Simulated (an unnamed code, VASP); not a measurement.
# CuCl in two plane-wave programs, part 2 of 2

One calculation is typed for both programs; each brings its own data sets and cutoff. How far apart do they land? The cell is taken from a series of VASP runs on this material, whose earlier steps may have relaxed, scaled or displaced it; both programs get it as it stands.

VASP 6.6.1 and the unnamed code.

So far. Step 3 (VASP: band structure, LDA, spin-orbit coupling): The run ends at a pressure of -6.04 GPa, with forces up to 0.0010 eV/Å.

### 4. Differences

Known differences besides the potentials themselves: spin-orbit coupling enters by fully relativistic files in the unnamed code and inside the spheres in VASP; the two LDA forms differ slightly; the data sets hold 26 valence electrons in the unnamed code (fully relativistic PAW (standard-fr) files) and 18 in VASP; the cutoff is 420 eV in the unnamed code and 400 eV in VASP; VASP's log shows a relativistic correction to its local exchange, the unnamed code's none. Total energies have different zeros and are not compared.

Both answers:

```csv
quantity,unnamed code,VASP,difference
pressure (GPa),-5.85,-6.04,+0.19
gap over the path points (eV),0.355,0.383,-0.028
```

Levels at points of the path, from each program's valence-band top (eV; 8 filled, then empty):

```csv
k (reciprocal lattice),unnamed code,VASP
0.000 0.000 0.000,-1.66 -1.66 -0.09 -0.09 -0.08 -0.08 0.00 0.00 0.35 0.35 6.38 6.38 6.47 6.47,-1.66 -1.66 -0.09 -0.09 -0.08 -0.08 0.00 0.00 0.38 0.38 6.49 6.49 6.59 6.59
0.133 0.000 0.000,-1.68 -1.64 -0.52 -0.51 -0.21 -0.15 -0.12 -0.11 1.13 1.13 6.09 6.10 6.67 6.67,-1.68 -1.64 -0.51 -0.51 -0.21 -0.15 -0.12 -0.11 1.15 1.15 6.19 6.20 6.79 6.79
0.300 0.000 0.000,-1.69 -1.59 -1.14 -1.14 -0.53 -0.43 -0.38 -0.37 2.37 2.37 5.92 5.92 7.06 7.06,-1.69 -1.58 -1.14 -1.14 -0.53 -0.43 -0.38 -0.37 2.40 2.40 5.97 5.97 7.18 7.18
0.467 0.000 0.000,-1.58 -1.55 -1.44 -1.44 -0.74 -0.71 -0.58 -0.58 2.74 2.74 6.60 6.60 7.00 7.00,-1.57 -1.54 -1.44 -1.44 -0.74 -0.71 -0.58 -0.57 2.79 2.79 6.61 6.61 7.11 7.11
0.500 0.051 -0.051,-1.57 -1.56 -1.48 -1.43 -0.84 -0.78 -0.65 -0.60 3.03 3.03 6.25 6.27 7.03 7.07,-1.57 -1.55 -1.48 -1.43 -0.84 -0.78 -0.65 -0.60 3.07 3.07 6.29 6.31 7.12 7.16
0.500 0.135 -0.135,-1.68 -1.58 -1.47 -1.46 -1.17 -1.02 -0.85 -0.71 4.20 4.22 5.38 5.40 6.80 6.83,-1.68 -1.58 -1.47 -1.46 -1.16 -1.02 -0.85 -0.71 4.25 4.27 5.42 5.43 6.87 6.90
0.500 0.220 -0.220,-1.74 -1.64 -1.55 -1.44 -1.29 -1.21 -0.96 -0.80 4.92 4.93 5.10 5.14 7.02 7.08,-1.74 -1.64 -1.54 -1.44 -1.29 -1.21 -0.96 -0.80 4.96 4.97 5.17 5.20 7.08 7.14
0.714 0.500 0.286,-1.73 -1.62 -1.54 -1.43 -1.28 -1.21 -0.96 -0.81 4.86 4.87 5.07 5.10 6.87 6.92,-1.72 -1.62 -1.53 -1.43 -1.27 -1.21 -0.96 -0.81 4.90 4.92 5.12 5.16 6.93 6.99
0.632 0.500 0.368,-1.65 -1.57 -1.45 -1.43 -1.12 -1.00 -0.86 -0.72 4.02 4.03 5.32 5.33 6.84 6.88,-1.64 -1.56 -1.45 -1.43 -1.12 -1.00 -0.86 -0.72 4.07 4.08 5.36 5.37 6.91 6.94
0.549 0.500 0.451,-1.54 -1.54 -1.46 -1.40 -0.79 -0.76 -0.63 -0.61 2.88 2.88 6.22 6.25 6.96 6.99,-1.54 -1.54 -1.46 -1.40 -0.79 -0.76 -0.63 -0.61 2.93 2.93 6.28 6.30 7.06 7.10
```

Among the levels compared at these points, filled levels agree within 6 meV and empty ones within 120 meV. The unnamed code's pressure holds a Pulay correction of 0.04 GPa; VASP's holds none.

### 5. VASP: single point, LDA, spin-orbit coupling

With cell and atoms fixed, the geometry can't cause a difference; cores, projectors, grids and the points listed under the comparison can.

The input, INCAR:

```
SYSTEM = CuCl
PREC = Accurate
ENCUT = 400
EDIFF = 1E-08
NELM = 100
ISMEAR = 0
SIGMA = 0.02
LREAL = .FALSE.
ALGO = Normal
GGA = CA
LNONCOLLINEAR = .TRUE.
MAGMOM = 0 0 0 0 0 0
NBANDS = 30
GGA_COMPAT = .FALSE.
LASPH = .TRUE.
LSORBIT = .TRUE.
LMAXMIX = 4
LORBIT = 11
LWAVE = .FALSE.
LCHARG = .FALSE.
KPAR = 4
```

The input, POSCAR:

```
CuCl
1.0
    1.9171590450      1.1068722900      3.0685600000
   -1.9171590450      1.1068722900      3.0685600000
    0.0000000000     -2.2137445810      3.0685600000
Cu Cl
1 1
Direct
    0.9896649830      0.9896649830      0.9896649830
    0.2433350170      0.2433350170      0.2433350170
```

The input, KPOINTS:

```
Automatic mesh
0
Gamma
10 10 10
0 0 0
```

The input, KPOINTS_OPT:

```
points round the band edges
26
Reciprocal
  0.0000000000   0.0000000000   0.0000000000 1
  0.0000000000   0.0000000000   0.0000000000 1
 -0.0024410027   0.0024410027  -0.0000000000 1
  0.0024410027  -0.0024410027   0.0000000000 1
 -0.0014093136  -0.0014093136   0.0028186271 1
  0.0014093136   0.0014093136  -0.0028186271 1
 -0.0039070119  -0.0039070119  -0.0039070119 1
  0.0039070119   0.0039070119   0.0039070119 1
 -0.0091537602   0.0091537602  -0.0000000000 1
  0.0091537602  -0.0091537602   0.0000000000 1
 -0.0052849259  -0.0052849259   0.0105698518 1
  0.0052849259   0.0052849259  -0.0105698518 1
 -0.0146512948  -0.0146512948  -0.0146512948 1
  0.0146512948   0.0146512948   0.0146512948 1
 -0.0024410027   0.0024410027  -0.0000000000 1
  0.0024410027  -0.0024410027   0.0000000000 1
 -0.0014093136  -0.0014093136   0.0028186271 1
  0.0014093136   0.0014093136  -0.0028186271 1
 -0.0039070119  -0.0039070119  -0.0039070119 1
  0.0039070119   0.0039070119   0.0039070119 1
 -0.0091537602   0.0091537602  -0.0000000000 1
  0.0091537602  -0.0091537602   0.0000000000 1
 -0.0052849259  -0.0052849259   0.0105698518 1
  0.0052849259   0.0052849259  -0.0105698518 1
 -0.0146512948  -0.0146512948  -0.0146512948 1
  0.0146512948   0.0146512948   0.0146512948 1
```

The projector-augmented-wave data sets are Cu and Cl (LDA family, release 64).

Run with:

```console
mpirun -np 4 vasp_ncl
```

Numbers of over 12 decimals in the logs are rounded to 6 here.

Log:

```text
[... set-up lines as in an earlier step ...]
 entering main loop
       N       E                     dE             d eps       ncg     rms          rms(c)
[... 11 cycles as in an earlier step ...]
DAV:  12    -0.774120541447E+01   -0.91682E-06   -0.79904E-06 18082   0.320E-02    0.846E-03
DAV:  13    -0.774120535856E+01    0.55914E-07   -0.52811E-07 21146   0.134E-02    0.286E-03
DAV:  14    -0.774120534874E+01    0.98128E-08   -0.14022E-07 19690   0.884E-03    0.733E-04
DAV:  15    -0.774120535020E+01   -0.14550E-08   -0.32043E-08 14666   0.136E-03
   1 F= -.77412054E+01 E0= -.77412054E+01  d E =-.490438E-16  mag=    -0.0000    -0.0000     0.0000
 Start KPOINTS_OPT (optional k-point list driver)
k-point batch [1-26\26]
       N       E                     dE             ncg
DAV:   1     0.483209505534E+04    0.39978E+04     1566
DAV:   2     0.122806027752E+04   -0.36040E+04     1566
DAV:   3     0.710644545223E+03   -0.51742E+03     1922
DAV:   4     0.678611579639E+03   -0.32033E+02     1962
[...]
DAV:   8     0.677424223883E+03   -0.25071E-04     2102
DAV:   9     0.677424222846E+03   -0.10361E-05     1896
DAV:  10     0.677424222845E+03   -0.14832E-08     1230
```

From OUTCAR (step 5):

```text
  Total       -1.5234691     -1.5234691     -1.2902793      0.0000000      0.0000000      0.0000000
  in kB      -62.4744883    -62.4744882    -52.9118299      0.0000000      0.0000000      0.0000000
  external PRESSURE =     -59.2869355 kB  Pullay stress =       0.0000000 kB

 POSITION                                       TOTAL-FORCE (eV/Angst)
 -----------------------------------------------------------------------------------
      0.00000     -0.00000      9.11054         0.000000     -0.000000      0.000959
      0.00000     -0.00000      2.24006         0.000000      0.000000     -0.000959
 -----------------------------------------------------------------------------------
    total drift:                               -0.000000     -0.000000     -0.000465

  FREE ENERGIE OF THE ION-ELECTRON SYSTEM (eV)
  ---------------------------------------------------
  free  energy   TOTEN  =        -7.7412053502 eV

  energy  without entropy=       -7.7412053502  energy(sigma->0) =       -7.74120535

 magnetization (x)
# of ion       s       p       d       tot
------------------------------------------
    1        0.000   0.000   0.000   0.000
    2       -0.000   0.000   0.000  -0.000
--------------------------------------------------
tot          0.000   0.000   0.000   0.000

 magnetization (y)
# of ion       s       p       d       tot
------------------------------------------
    1        0.000  -0.000   0.000  -0.000
    2       -0.000  -0.000   0.000  -0.000
--------------------------------------------------
tot         -0.000  -0.000   0.000  -0.000

[... 3 parts as in an earlier step ...]

[... 1 further part left out ...]
[key lines of the parts left out:]
E-fermi :   3.8363
```

The run ends at a pressure of -5.93 GPa, with forces up to 9.6e-4 eV/Å.

### 6. The unnamed code: single point, LDA, spin-orbit coupling

The same cell, functional (in two slightly different forms), mesh and smearing now go to the unnamed code, which takes its cutoff from its data sets.

The cell is taken from a series of VASP runs on this material, whose earlier steps may have relaxed, scaled or displaced it; both programs get it as it stands.

The input, input.yaml:

```yaml
crystal:
  lattice:
    - [1.917159045, 1.10687229, 3.06856]
    - [-1.917159045, 1.10687229, 3.06856]
    - [0.0, -2.213744581, 3.06856]
  atoms:
    - { symbol: Cu, position: [0.989664983, 0.989664983, 0.989664983] }
    - { symbol: Cl, position: [0.243335017, 0.243335017, 0.243335017] }
hamiltonian:
  xc: lda
  pseudopotentials: { kind: paw_fr }
magnetization:
  noncollinear: true
  spin_orbit: true
kpoints:
  mp_grid: { grid: [10, 10, 10] }
scf:
  occupations: { method: gaussian, width: 0.02 }
  n_extra_bands: 8
output:
  forces: true
  stress: true
  eigenvalues: true
  write_density: true
  write_potential: true
  elf: true
  volumetric_format: npy
```

Run with:

```console
dft run input.yaml --threads 2 --pin off --max-ram 4608MiB --backend cpu --events-out ev --progress --plain --runs-dir out
```

Log:

```text
[...]
Crystal: 2 atoms, lattice volume = 39.070 Å³
Basis set: ecut = 420 eV, 749 PW (Γ)
Bands: 34, of which v1, the nominal top of the filled ones, is band 26 counted from 1 (25 counted from 0)
Symmetry: 6 space group operations + 6 with time reversal
[...]
k-points: 116 of 1000 (time reversal used)
[...]
k-point 0: bands = [... 22 lower, 7.1089, 7.1089, 7.1902, 7.1902, 7.5452, 7.5452, 13.5663, 13.5663, ... 4 higher]
  k-point 1: bands = [... 22 lower, 7.0226, 7.0720, 7.1127, 7.1173, 8.0565, 8.0579, 13.4062, 13.4113, ... 4 higher]
  k-point 2: bands = [... 22 lower, 6.8611, 6.9451, 6.9801, 6.9880, 8.8711, 8.8722, 13.0794, 13.0834, ... 4 higher]
  k-point 115: bands = [... 22 lower, 6.4856, 6.4856, 6.6214, 6.6214, 9.8084, 9.8084, 13.9612, 13.9612, ... 4 higher]
[key lines of the parts left out:]
SCF converged after 8 iterations
Magnetization: |M| = 0.0000 μB,  M = (+0.0000, +0.0000, +0.0000) μB
Free energy (F): -7600.848345 eV
Fermi energy:    7.367721 eV
P = ⅓ Tr σ = -5.8493 GPa (-58.493 kbar)
```

Elapsed: 43 s, on 2 threads of Arm Neoverse N1, shared host; peak memory 0.58 GiB.

The run ends at a pressure of -5.85 GPa, with forces up to 0.0021 eV/Å.

### 7. Side by side

Compared:

```csv
quantity,unnamed code,VASP,difference
pressure (GPa),-5.85,-5.93,+0.08
gap on the k mesh (eV),0.355,0.383,-0.028
```

A gap on the mesh is an upper bound, since the band edges may lie between its points. The unnamed code's pressure holds a Pulay correction of 0.04 GPa; VASP's holds none.

### 8. Summary of results

| Property | Result |
| --- | --- |
| difference in gap over the path points (band structure, LDA, spin-orbit coupling) | -0.028 eV |
| difference in gap on the k mesh (single point, LDA, spin-orbit coupling) | -0.028 eV |

In words: The difference in gap on the k mesh is -0.028 eV (single point, LDA, spin-orbit coupling), within the 0.08 eV picked in this series as the mark of a large difference. 4 further runs of this series are not shown here. How closely two codes agree says nothing of how well the functional describes the real material.

[Lines on the potential files, build, host, timing and source positions are cut from VASP's logs without a mark.]

[Logs are printed without paths, hosts, clocks, repeated set-up lines and the standing remarks that a program may print on its own settings, such as how far it seeks lower states.]

[Hosts, paths, dates, database ids (printed as entryN), source tags and the programs' standing remarks are cut or masked in the printed files.]
